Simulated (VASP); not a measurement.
A VASP 6.6.1 single-point calculation on HCl

INCAR

```
PREC = Accurate
MAGMOM = 1 -1
GGA = PE
LASPH = .TRUE.
LCHARG = .FALSE.
NELM = 86
ISPIN = 2
NBANDS = 11
LREAL = .FALSE.
NSW = 0
EDIFF = 1E-7
ISIF = 2
ISMEAR = -1
LWAVE = .FALSE.
ENCUT = 520
IBRION = -1
SIGMA = 0.02
```

KPOINTS

```
KPOINTS created by Atomic Simulation Environment
0
Gamma
10 10 10
0 0 0
```

POSCAR

```
H  Cl
 1.0000000000000000
    -1.9180211651076016    1.9191982273273851    2.5718405445334764
     1.9180211651076016   -1.9191982273273851    2.5718405445334764
     1.9180211651076016    1.9191982273273851   -2.5718405445334764
 H   Cl
   1   1
Cartesian
  0.0000000000000000  0.0000000000000001  3.6462599278314265
  0.0000000000000001  0.0000000000000000  4.9334001287322513
```

The recommended PBE PAW datasets give the neutral cell 8 valence electrons.

Command

```
mpirun -np 1 vasp_std
```

Question: Predict the outcome of this run.

Answer: It converged. Results: pressure 1.5 GPa; largest force 0.10 eV/Å; magnetic moment of the cell 0.00 μB.

OSZICAR

```
N       E                     dE             d eps       ncg     rms          rms(c)
DAV:   1     0.251966454494E+02    0.25197E+02   -0.33133E+03  7548   0.578E+02
DAV:   2    -0.360822759443E+01   -0.28805E+02   -0.27654E+02  9454   0.110E+02
DAV:   3    -0.507722087319E+01   -0.14690E+01   -0.14667E+01  9264   0.245E+01
DAV:   4    -0.508635719624E+01   -0.91363E-02   -0.91350E-02  8949   0.236E+00
DAV:   5    -0.508644704149E+01   -0.89845E-04   -0.89844E-04  9642   0.235E-01    0.841E+00
DAV:   6    -0.613305724294E+01   -0.10466E+01   -0.40963E+00  8175   0.835E+00    0.673E+00
DAV:   7    -0.615230266092E+01   -0.19245E-01   -0.15639E-01  8894   0.243E+00    0.385E+00
DAV:   8    -0.614531378342E+01    0.69889E-02   -0.57579E-02  8701   0.122E+00    0.872E-01
DAV:   9    -0.614831967685E+01   -0.30059E-02   -0.11288E-02  8319   0.647E-01    0.453E-01
DAV:  10    -0.614867500367E+01   -0.35533E-03   -0.72946E-04  8868   0.208E-01    0.169E-01
DAV:  11    -0.614880535383E+01   -0.13035E-03   -0.22148E-04  8559   0.109E-01    0.473E-02
DAV:  12    -0.614882662133E+01   -0.21268E-04   -0.37704E-05  8913   0.406E-02    0.206E-02
DAV:  13    -0.614883862982E+01   -0.12008E-04   -0.11167E-05  8382   0.262E-02    0.110E-02
DAV:  14    -0.614884328536E+01   -0.46555E-05   -0.29934E-06  8737   0.138E-02    0.385E-03
DAV:  15    -0.614884406598E+01   -0.78062E-06   -0.59951E-07  8629   0.584E-03    0.242E-03
DAV:  16    -0.614884422396E+01   -0.15798E-06   -0.11733E-07  8749   0.280E-03    0.479E-04
DAV:  17    -0.614884422815E+01   -0.41911E-08   -0.10848E-08  8005   0.974E-04
   1 F= -.61488442E+01 E0= -.61488442E+01  d E =-.144830E-11  mag=    -0.0000
```

On sound settings PBE gives a gap of 5.29 eV on its mesh and a pressure of 1.5 GPa for the intended cell.

The VASP run behind this (2 atoms in its input) took 2.3 min of wall time on one MPI rank of Intel Xeon Platinum 8488C. The host was shared with other jobs, which can slow a run.
